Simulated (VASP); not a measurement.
# NaScTl2F6 (Fm-3m) in VASP: a series of runs, part 2 of 2

VASP 6.6.1. The steps go on from the part before.

## 3. Single point, PBEsol

The input, INCAR:

```
ALGO     = Normal         # electronic algorithm
EDIFF    = 1E-6           # SCF threshold, eV
ENCUT    = 600            # plane-wave cutoff, eV
GGA      = PS             # functional
GGA_COMPAT= False        
ISIF     = 2              # what is computed and relaxed
ISMEAR   = 0              # smearing method
LASPH    = True           # aspherical terms in the spheres
LCHARG   = True           # write CHGCAR
LELF     = True           # ELF
LREAL    = False          # projectors in reciprocal space
LVHAR    = True         
LWAVE    = False          # write WAVECAR
NBANDS   = 54             # bands
NELM     = 120            # most SCF steps
PREC     = Accurate       # precision mode
SIGMA    = 0.01           # smearing width, eV
```

The input, KPOINTS:

```
k-points
0
Gamma
  4 4 4
```

The input, POSCAR:

```
NaScTl2F6
1.0
    0.0000000000      4.3757210000      4.3757210000
    4.3757210000      0.0000000000      4.3757210000
    4.3757210000      4.3757210000      0.0000000000
Na Sc Tl F
1 1 2 6
Direct
    0.5000000000      0.5000000000      0.5000000000
    0.0000000000      0.0000000000      0.0000000000
    0.2500000000      0.2500000000      0.2500000000
    0.7500000000      0.7500000000      0.7500000000
    0.7668590000      0.2331410000      0.2331410000
    0.2331410000      0.7668590000      0.7668590000
    0.2331410000      0.7668590000      0.2331410000
    0.7668590000      0.2331410000      0.7668590000
    0.2331410000      0.2331410000      0.7668590000
    0.7668590000      0.7668590000      0.2331410000
```

Potentials or basis: VASP PAW PBE potentials, release 64 (Na_pv, Sc_sv, Tl_d, F).

Started as:

```bash
cat potpaw_PBE.64/Na_pv/POTCAR potpaw_PBE.64/Sc_sv/POTCAR potpaw_PBE.64/Tl_d/POTCAR potpaw_PBE.64/F/POTCAR > POTCAR
mpirun -np 1 vasp_std > vasp.out
```

OUTCAR:

```text
EDIFF = 1E-6
   ENCUT = 600
   GGA = PS
   ISIF = 2
   ISMEAR = 0
   LASPH = True
   LREAL = False
   NELM = 120
   PREC = Accurate

 ion  position               nearest neighbor table
   1  0.500  0.500  0.500-   5 2.34   6 2.34   7 2.34   8 2.34   9 2.34  10 2.34
   2  0.000  0.000  0.000-   5 2.04   6 2.04   7 2.04   8 2.04   9 2.04  10 2.04
   3  0.250  0.250  0.250-
   4  0.750  0.750  0.750-
   5  0.767  0.233  0.233-   2 2.04   1 2.34
   6  0.233  0.767  0.767-   2 2.04   1 2.34
   7  0.233  0.767  0.233-   2 2.04   1 2.34
   8  0.767  0.233  0.767-   2 2.04   1 2.34
   9  0.233  0.233  0.767-   2 2.04   1 2.34
  10  0.767  0.767  0.233-   2 2.04   1 2.34

  LATTYP: Found a face centered cubic cell.
 ALAT       =     8.7514420000

  Lattice vectors:

 A1 = (   0.0000000000,   4.3757210000,   4.3757210000)
 A2 = (   4.3757210000,   0.0000000000,   4.3757210000)
 A3 = (   4.3757210000,   4.3757210000,   0.0000000000)

Analysis of symmetry for initial positions (statically):
=====================================================================
 Subroutine PRICEL returns:
 Original cell was already a primitive cell.

 Routine SETGRP: Setting up the symmetry group for a
 face centered cubic supercell.

 Subroutine GETGRP returns: Found 48 space group operations
 (whereof 48 operations were pure point group operations)
 out of a pool of 48 trial point group operations.

The static configuration has the point symmetry O_h .

Analysis of symmetry for dynamics (positions and initial velocities):
=====================================================================
 Subroutine PRICEL returns:
 Original cell was already a primitive cell.

 Routine SETGRP: Setting up the symmetry group for a
 face centered cubic supercell.

 Subroutine GETGRP returns: Found 48 space group operations
[... 127 lines left out ...]
   GGA     = PS    functional components
   LHFCALC =     F    Hartree Fock is set to
   AEXX    =    0.0000 exact exchange contribution
   IVDW    =     0    specifies the selected vdW correction
   LEPSILON=     F    determine dielectric tensor
   LRPA    =     F    only Hartree local field effects (RPA)
 non-spin polarized calculation
 Gauss-broadening in eV      SIGMA  =   0.01
  energy-cutoff  :      600.00
  volume of cell :      167.56
 maximum number of plane-waves:      5609
 NGX is ok and might be reduce to    50
   NGX = 25   NGY = 25   NGZ = 25

 number of electron      85.9999994 magnetization

 Free energy of the ion-electron system (eV)
  ---------------------------------------------------
  ext. energy  EPLUGINS =         0.00000000
  ---------------------------------------------------
  free energy    TOTEN  =       -53.44414722 eV

  energy without entropy =      -53.44414722  energy(sigma->0) =      -53.44414722

 E-fermi :  -0.1400     XC(G=0):  -9.4755

 val. band max:       -0.2385792402   @ k =   0.5000   0.5000   0.0000
 cond. band min:       4.1857449572   @ k =   0.5000   0.5000   0.0000
 fundamental gap:      4.4243241973
 Fermi energy:        -0.1399522325

 k-point     1 :       0.0000    0.0000    0.0000
  band No.  band energies     occupation
      1     -46.7674      2.00000
      2     -25.7292      2.00000
      3     -25.7292      2.00000
      4     -25.7292      2.00000
      5     -20.5405      2.00000
      6     -20.2865      2.00000
[... 445 lines left out ...]
     53       7.9118      0.00000
     54       8.0491      0.00000

------------------------ aborting loop because EDIFF is reached ----------------------------------------

  FORCE on cell =-STRESS in cart. coord.  units (eV):
  Direction    XX          YY          ZZ          XY          YZ          ZX
  --------------------------------------------------------------------------------------
  -------------------------------------------------------------------------------------
  Total       -3.2051106     -3.2051106     -3.2051106      0.0000000      0.0000000     -0.0000000
  in kB      -30.6460666    -30.6460666    -30.6460666      0.0000000      0.0000000     -0.0000000
  external PRESSURE =     -30.6460666 kB  Pullay stress =       0.0000000 kB

 VOLUME and BASIS-vectors are now :
 -----------------------------------------------------------------------------
  energy-cutoff  :      600.00
  volume of cell :      167.56
      direct lattice vectors                 reciprocal lattice vectors
     0.000000000  4.375721000  4.375721000    -0.114266883  0.114266883  0.114266883
     4.375721000  0.000000000  4.375721000     0.114266883 -0.114266883  0.114266883
     4.375721000  4.375721000  0.000000000     0.114266883  0.114266883 -0.114266883

 POSITION                                       TOTAL-FORCE (eV/Angst)
 -----------------------------------------------------------------------------------
      4.37572      4.37572      4.37572        -0.000000      0.000000      0.000000
      0.00000      0.00000      0.00000         0.000000      0.000000      0.000000
      2.18786      2.18786      2.18786         0.000000      0.000000      0.000000
      6.56358      6.56358      6.56358        -0.000000      0.000000      0.000000
      2.04032      4.37572      4.37572        -0.143764      0.000000      0.000000
      6.71112      4.37572      4.37572         0.143764      0.000000      0.000000
      4.37572      2.04032      4.37572         0.000000     -0.143764      0.000000
      4.37572      6.71112      4.37572         0.000000      0.143764      0.000000
      4.37572      4.37572      2.04032         0.000000      0.000000     -0.143764
      4.37572      4.37572      6.71112         0.000000      0.000000      0.143764
 -----------------------------------------------------------------------------------
    total drift:                               -0.000000     -0.000000     -0.000000

  FREE ENERGIE OF THE ION-ELECTRON SYSTEM (eV)
  ---------------------------------------------------
  free  energy   TOTEN  =       -53.4441472176 eV

  energy  without entropy=      -53.4441472176  energy(sigma->0) =      -53.44414722
```

OSZICAR:

```text
N       E                     dE             d eps       ncg     rms          rms(c)
DAV:   1     0.117560118671E+04    0.11756E+04   -0.45199E+04   864   0.184E+03
DAV:   2     0.104204400129E+03   -0.10714E+04   -0.10354E+04   952   0.520E+02
DAV:   3    -0.512135855457E+02   -0.15542E+03   -0.15121E+03  1028   0.196E+02
DAV:   4    -0.608516183654E+02   -0.96380E+01   -0.96006E+01  1246   0.558E+01
DAV:   5    -0.609771474598E+02   -0.12553E+00   -0.12545E+00   998   0.556E+00    0.180E+01
DAV:   6    -0.536557561955E+02    0.73214E+01   -0.25913E+01  1248   0.379E+01    0.776E+00
DAV:   7    -0.535760422582E+02    0.79714E-01   -0.23593E+00   972   0.728E+00    0.482E+00
DAV:   8    -0.534647986016E+02    0.11124E+00   -0.68290E-01  1194   0.511E+00    0.133E+00
DAV:   9    -0.534427434083E+02    0.22055E-01   -0.98010E-02  1066   0.188E+00    0.367E-01
DAV:  10    -0.534438041383E+02   -0.10607E-02   -0.13424E-02  1202   0.949E-01    0.181E-01
DAV:  11    -0.534440581504E+02   -0.25401E-03   -0.17876E-03  1134   0.348E-01    0.767E-02
DAV:  12    -0.534441795209E+02   -0.12137E-03   -0.57555E-04  1204   0.250E-01    0.403E-02
DAV:  13    -0.534441458931E+02    0.33628E-04   -0.12068E-04  1164   0.101E-01    0.124E-02
DAV:  14    -0.534441480494E+02   -0.21563E-05   -0.28215E-05  1020   0.285E-02    0.847E-03
DAV:  15    -0.534441472176E+02    0.83174E-06   -0.13698E-06   540   0.111E-02
   1 F= -.53444147E+02 E0= -.53444147E+02  d E =-.150417E-45
```

stdout:

```text
POSCAR found type information on POSCAR NaScTlF
 POSCAR found :  4 types and      10 ions
 scaLAPACK will be used
 -----------------------------------------------------------------------------
|                                                                             |
|                                                                             |
|     You enforced a specific xc type in the INCAR file but a different       |
|     I HOPE YOU KNOW WHAT YOU ARE DOING!                                     |
|                                                                             |
 -----------------------------------------------------------------------------

 LDA part: xc-table for (Slater+PW92), standard interpolation
 POSCAR, INCAR and KPOINTS ok, starting setup
 FFT: planning ... GRIDC
 FFT: planning ... GRID_SOFT
 FFT: planning ... GRID
 WAVECAR not read
 entering main loop
```

Run time: 3.9 min. Hardware: 1 thread of AMD EPYC 7R43 (Zen 3), shared host; peak memory 0.35 GiB.

Results:

```yaml
Free_energy: -53.4441 eV
Pressure: -3.1 GPa
Largest_force: 0.144 eV/Å
Band_gap_on_the_k_mesh: 4.42 eV
```

Forces on the atoms (eV/Å):
```
Na   0.000  0.000  0.000
Sc   0.000  0.000  0.000
Tl   0.000  0.000  0.000
Tl   0.000  0.000  0.000
F   -0.144  0.000  0.000
F    0.144  0.000  0.000
F    0.000 -0.144  0.000
F    0.000  0.144  0.000
F    0.000  0.000 -0.144
F    0.000  0.000  0.144
```

Caveat: the cell stands under tension; the PAW data sets were made with another functional, which shifts forces and pressure a little; spin-orbit coupling is left out, which moves the levels of the heavy elements. A k mesh can miss the band edges.
